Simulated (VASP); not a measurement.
# RbVF3 (Pm-3m) in VASP: single point with r2SCAN

Aim: the single point of RbVF3 with r2SCAN.

Program: VASP 6.6.1. These are calculated values, not measurements. Logs are shortened: lines on timing, memory, paths and dates and some standing lists are left out, and cuts for length are marked.

## 1. The cell of the first run

It takes space group Pm-3m (No. 221, cubic). The conventional cell has a = 4.146 Å, b = 4.146 Å, c = 4.146 Å, α = 90.00°, β = 90.00°, γ = 90.00°. Within 3.9 Å of Rb (site symmetry m-3m) lie 12 F at 2.93 Å and 8 V at 3.59 Å. F (site symmetry 4/mmm) has 2 V at 2.07 Å within 2.7 Å. V (site symmetry m-3m) has 6 F at 2.07 Å within 2.7 Å.

## 2. Single point, r2SCAN, collinear spin, antiferromagnetic start

File POSCAR:

```
RbVF3
1.0
    4.1464571100      4.1464571100      0.0000000000
    0.0000000000      4.1464571100      4.1464571100
    4.1464571100      0.0000000000      4.1464571100
Rb F V
2 6 2
Direct
    0.0000000000      0.0000000000      0.0000000000
    0.5000000000      0.5000000000      0.5000000000
    0.0000000000      0.5000000000      0.5000000000
    0.5000000000      0.0000000000      0.0000000000
    0.0000000000      0.5000000000      0.0000000000
    0.5000000000      0.0000000000      0.5000000000
    0.0000000000      0.0000000000      0.5000000000
    0.5000000000      0.5000000000      0.0000000000
    0.2500000000      0.2500000000      0.2500000000
    0.7500000000      0.7500000000      0.7500000000
```

File INCAR.step1:

```
ALGO = Normal ; EDIFF = 1E-4
ENCUT = 520 ; GGA = PE
ISMEAR = -1 ; ISPIN = 2
LASPH = T ; LCHARG = F
LMAXMIX = 4 ; LREAL = F
LWAVE = T ; MAGMOM = 0 0 0 0 0 0 0 0 2 -2
NBANDS = 58 ; NELM = 150
PREC = Accurate ; SIGMA = 0.1
```

File INCAR.step2:

```
ALGO = Normal ; EDIFF = 1E-7
ENCUT = 520 ; ISIF = 2
ISMEAR = -1 ; ISPIN = 2
ISTART = 1 ; LASPH = T
LCHARG = T ; LELF = T
LMAXMIX = 4 ; LMIXTAU = T
LORBIT = 11 ; LREAL = F
LVHAR = T ; LWAVE = F
MAGMOM = 0 0 0 0 0 0 0 0 2 -2 ; METAGGA = R2SCAN
NBANDS = 58 ; NELM = 150
PREC = Accurate ; SIGMA = 0.1
```

File KPOINTS:

```
k-points
0
Gamma
  5 5 5
```

Potentials or basis: VASP PAW PBE potentials, release 64 (Rb_sv, F, V_sv).

On the command line:

```console
cat potpaw_PBE.64/Rb_sv/POTCAR potpaw_PBE.64/F/POTCAR potpaw_PBE.64/V_sv/POTCAR > POTCAR
cp INCAR.step1 INCAR
mpirun -np 1 vasp_std > vasp.out
cp INCAR.step2 INCAR
mpirun -np 1 vasp_std > vasp.out
```

OUTCAR:

```text
EDIFF = 1E-7
   ENCUT = 520
   ISIF = 2
   ISMEAR = -1
   ISPIN = 2
   ISTART = 1
   LASPH = T
   LORBIT = 11
   LREAL = F
   METAGGA = R2SCAN
   NELM = 150
   PREC = Accurate

 ion  position               nearest neighbor table
   1  0.000  0.000  0.000-   4 2.93   5 2.93   7 2.93   3 2.93   6 2.93   7 2.93   3 2.93   5 2.93
                             8 2.93   4 2.93   6 2.93   8 2.93   9 3.59  10 3.59  10 3.59   9 3.59
   2  0.500  0.500  0.500-   3 2.93   6 2.93   8 2.93   4 2.93   5 2.93   8 2.93   4 2.93   6 2.93
                             7 2.93   3 2.93   5 2.93   7 2.93   9 3.59  10 3.59   9 3.59  10 3.59
   3  0.000  0.500  0.500-   9 2.07  10 2.07   2 2.93   1 2.93   1 2.93   2 2.93
   4  0.500  0.000  0.000-   9 2.07  10 2.07   1 2.93   2 2.93   2 2.93   1 2.93
   5  0.000  0.500  0.000-   9 2.07  10 2.07   1 2.93   2 2.93   1 2.93   2 2.93
   6  0.500  0.000  0.500-   9 2.07  10 2.07   2 2.93   1 2.93   2 2.93   1 2.93
   7  0.000  0.000  0.500-   9 2.07  10 2.07   1 2.93   1 2.93   2 2.93   2 2.93
   8  0.500  0.500  0.000-   9 2.07  10 2.07   2 2.93   2 2.93   1 2.93   1 2.93
   9  0.250  0.250  0.250-   3 2.07   4 2.07   5 2.07   6 2.07   7 2.07   8 2.07   1 3.59   1 3.59
                             1 3.59   2 3.59   1 3.59   2 3.59   2 3.59   2 3.59
  10  0.750  0.750  0.750-   3 2.07   4 2.07   5 2.07   6 2.07   7 2.07   8 2.07   2 3.59   2 3.59
                             1 3.59   2 3.59   2 3.59   1 3.59   1 3.59   1 3.59

  LATTYP: Found a face centered cubic cell.
 ALAT       =     8.2929142200

  Lattice vectors:

 A1 = (   4.1464571100,   4.1464571100,   0.0000000000)
 A2 = (   0.0000000000,   4.1464571100,   4.1464571100)
 A3 = (   4.1464571100,   0.0000000000,   4.1464571100)

Analysis of symmetry for initial positions (statically):
=====================================================================
 Subroutine PRICEL returns following result:

  LATTYP: Found a simple cubic cell.
 ALAT       =     4.1464571100
[... 12 lines left out ...]
 Subroutine GETGRP returns: Found 48 space group operations
 (whereof 48 operations were pure point group operations)
 out of a pool of 48 trial point group operations.

The static configuration has the point symmetry O_h .

Analysis of symmetry for dynamics (positions and initial velocities):
=====================================================================
 Subroutine PRICEL returns following result:

  LATTYP: Found a simple cubic cell.
 ALAT       =     4.1464571100
[... 12 lines left out ...]
 Subroutine GETGRP returns: Found 48 space group operations
 (whereof 48 operations were pure point group operations)
 out of a pool of 48 trial point group operations.

The dynamic configuration has the point symmetry O_h .

Analysis of structural, dynamic, and magnetic symmetry:
=====================================================================
 Subroutine PRICEL returns following result:

  LATTYP: Found a simple cubic cell.
 ALAT       =     4.1464571100
[... 12 lines left out ...]
 Subroutine GETGRP returns: Found 48 space group operations
 (whereof 48 operations were pure point group operations)
 out of a pool of 48 trial point group operations.

The overall configuration has the point symmetry O_h .

 Subroutine INISYM returns: Found 48 space group operations
 (whereof 48 operations are pure point group operations),
 and found     2 'primitive' translations

----------------------------------------------------------------------------------------

                                     Primitive cell

  volume of cell :      71.2905

  direct lattice vectors                    reciprocal lattice vectors
     0.000000000  0.000000000 -4.146457110     0.000000000  0.000000000 -0.241169744
     0.000000000  4.146457110  0.000000000     0.000000000  0.241169744  0.000000000
     4.146457110  0.000000000  0.000000000     0.241169744  0.000000000  0.000000000

  length of vectors
     4.146457110  4.146457110  4.146457110     0.241169744  0.241169744  0.241169744

  position of ions in fractional coordinates (direct lattice)
     0.000000000  0.000000000  0.000000000
     0.000000000  0.500000000  0.500000000
     0.500000000  0.500000000  0.000000000
     0.500000000  0.000000000  0.500000000
     0.500000000  0.500000000  0.500000000

  ion indices of the primitive-cell ions
   primitive index   ion index
                 1           1
                 2           4
                 3           5
[... 54 lines left out ...]
   LNONCOLLINEAR =      F non collinear calculations
   LSORBIT =      F    spin-orbit coupling
   LASPH  =      T    aspherical Exc in radial PAW
   ENCUT  =  520.0 eV  38.22 Ry    6.18 a.u.  10.90 10.90 10.90*2*pi/ulx,y,z
   NELM   =    150;   NELMIN=  2; NELMDL=  0     # of ELM steps
   EDIFF  = 0.1E-06   stopping-criterion for ELM
   LREAL  =      F    real-space projection
   EDIFFG = 0.1E-05   stopping-criterion for IOM
   NSW    =      0    number of steps for IOM
   IBRION =     -1    ionic relax: 0-MD 1-quasi-New 2-CG
   NFREE  =      0    steps in history (QN), initial steepest desc. (CG)
   ISIF   =      2    stress and relaxation
   ISYM   =      2    0-nonsym 1-usesym 2-fastsym
   POTIM  = 0.5000    time-step for ionic-motion
   TEBEG  =    0.0;   TEEND  =   0.0 temperature during run
   PSTRESS=    0.0 pullay stress
   NELECT =      86.0000    total number of electrons
   NUPDOWN=      -1.0000    fix difference up-down
   EMIN   =  10.00;   EMAX   =-10.00  energy-range for DOS
   EFERMI =   0.00;   METHOD = LEGACY
   ISMEAR =    -1;   SIGMA  =   0.10  broadening in eV -4-tet -1-fermi 0-gaus
   EFERMI_NEDOS =   21; number of points for ismear=-14 and -15
   IALGO  =     38    algorithm
   IMIX   =      4    mixing-type and parameters
     AMIX     =   0.40;   BMIX     =  1.00
     AMIX_MAG =   1.60;   BMIX_MAG =  1.00
  volume/ion in A,a.u.               =      14.26        96.22
  Fermi-wavevector in a.u.,A,eV,Ry     =   1.383207  2.613882 26.031500  1.913261
  Thomas-Fermi vector in A             =   2.507826
   LORBIT       =     11    0 simple, 1 ext, 2 COOP (PROOUT), +10 PAW based schemes
   METAGGA = R2SCAN    functional components
   LHFCALC =     F    Hartree Fock is set to
   AEXX    =    0.0000 exact exchange contribution
   IVDW    =     0    specifies the selected vdW correction
   LEPSILON=     F    determine dielectric tensor
   LRPA    =     F    only Hartree local field effects (RPA)
 spin polarized calculation
  energy-cutoff  :      520.00
  volume of cell :      142.58
 maximum number of plane-waves:      3856
 NGX is ok and might be reduce to    48
   NGX = 21   NGY = 21   NGZ = 21

 number of electron      86.0000021 magnetization       0.0000000

 Free energy of the ion-electron system (eV)
  ---------------------------------------------------
  ext. energy  EPLUGINS =         0.00000000
  ---------------------------------------------------
  free energy    TOTEN  =      -105.57529769 eV

  energy without entropy =     -105.57529553  energy(sigma->0) =     -105.57529661

 E-fermi :   5.5043     XC(G=0): -10.5423

 val. band max:        3.9565931457   @ k =  -0.4000   0.4000   0.0000
 cond. band min:       6.7465074379   @ k =   0.0000   0.0000   0.0000
 fundamental gap:      2.7899142923
 Fermi energy:         5.5043464758

 spin component 1

 k-point     1 :       0.0000    0.0000    0.0000
  band No.  band energies     occupation
      1     -62.8550      1.00000
      2     -59.7289      1.00000
      3     -35.7823      1.00000
      4     -35.7822      1.00000
      5     -35.7820      1.00000
      6     -32.6087      1.00000
[... 569 lines left out ...]
     54      10.3612      0.00000
     55      10.7421      0.00000
 Fermi energy:         5.5043464758

 spin component 2

 k-point     1 :       0.0000    0.0000    0.0000
  band No.  band energies     occupation
      1     -62.8550      1.00000
      2     -59.7289      1.00000
      3     -35.7823      1.00000
      4     -35.7822      1.00000
      5     -35.7820      1.00000
      6     -32.6087      1.00000
[... 569 lines left out ...]
     54      10.3612      0.00000
     55      10.7421      0.00000
 [bands above 55 left out]

------------------------ aborting loop because EDIFF is reached ----------------------------------------

  FORCE on cell =-STRESS in cart. coord.  units (eV):
  Direction    XX          YY          ZZ          XY          YZ          ZX
  --------------------------------------------------------------------------------------
  -------------------------------------------------------------------------------------
  Total        1.5396762      1.5396762      1.5396762      0.0000000      0.0000000      0.0000000
  in kB       17.3012890     17.3012890     17.3012890      0.0000000      0.0000000      0.0000000
  external PRESSURE =      17.3012890 kB  Pullay stress =       0.0000000 kB

 VOLUME and BASIS-vectors are now :
 -----------------------------------------------------------------------------
  energy-cutoff  :      520.00
  volume of cell :      142.58
      direct lattice vectors                 reciprocal lattice vectors
     4.146457110  4.146457110  0.000000000     0.120584872  0.120584872 -0.120584872
     0.000000000  4.146457110  4.146457110    -0.120584872  0.120584872  0.120584872
     4.146457110  0.000000000  4.146457110     0.120584872 -0.120584872  0.120584872

 POSITION                                       TOTAL-FORCE (eV/Angst)
 -----------------------------------------------------------------------------------
      0.00000      0.00000      0.00000         0.000000     -0.000000      0.000000
      4.14646      4.14646      4.14646        -0.000000     -0.000000      0.000000
      2.07323      2.07323      4.14646        -0.000000      0.000000      0.000000
      2.07323      2.07323      0.00000         0.000000      0.000000     -0.000000
      0.00000      2.07323      2.07323         0.000000     -0.000000     -0.000000
      4.14646      2.07323      2.07323         0.000000      0.000000      0.000000
      2.07323      0.00000      2.07323        -0.000000     -0.000000     -0.000000
      2.07323      4.14646      2.07323        -0.000000      0.000000      0.000000
      2.07323      2.07323      2.07323        -0.000000      0.000000      0.000000
      6.21969      6.21969      6.21969        -0.000000     -0.000000     -0.000000
 -----------------------------------------------------------------------------------
    total drift:                                0.000000      0.000000      0.000000

  FREE ENERGIE OF THE ION-ELECTRON SYSTEM (eV)
  ---------------------------------------------------
  free  energy   TOTEN  =      -105.5752976884 eV

  energy  without entropy=     -105.5752955251  energy(sigma->0) =     -105.57529661

 total charge

# of ion       s       p       d       tot
------------------------------------------
    1        1.940   5.419   0.026   7.385
    2        1.940   5.419   0.026   7.385
    3        1.734   4.411   0.000   6.145
    4        1.734   4.411   0.000   6.145
    5        1.734   4.411   0.000   6.145
    6        1.734   4.411   0.000   6.145
    7        1.734   4.411   0.000   6.145
    8        1.734   4.411   0.000   6.145
    9        2.122   6.111   3.124  11.357
   10        2.122   6.111   3.124  11.357
--------------------------------------------------
tot         18.530  49.526   6.300  74.356

 magnetization (x)

# of ion       s       p       d       tot
------------------------------------------
    1        0.000   0.000   0.000   0.000
    2        0.000   0.000   0.000   0.000
    3        0.000   0.000   0.000   0.000
    4        0.000   0.000   0.000   0.000
    5        0.000   0.000   0.000   0.000
    6        0.000   0.000   0.000   0.000
    7        0.000   0.000   0.000   0.000
    8        0.000   0.000   0.000   0.000
    9        0.015   0.012   2.653   2.680
   10       -0.015  -0.012  -2.653  -2.680
--------------------------------------------------
tot          0.000   0.000   0.000   0.000
```

Wall time 28 min (1 thread of Intel Xeon 8259CL, shared host); peak memory 0.53 GiB.

Results:

```yaml
Free_energy: -105.5753 eV
Pressure: 1.7 GPa
Band_gap_on_the_k_mesh: 2.79 eV
Net_moment: 0.00 μB per cell
Site_moments: Rb +0.00; F +0.00; V +2.68, -2.68 μB
Valence_electrons_inside_the_program's_atomic_spheres: Rb 7.38; F 6.14; V 11.36
```

Caveat: the PAW data sets were made with another functional, which shifts forces and pressure a little; an odd mesh through Γ misses points on the zone boundary, where band edges can lie.
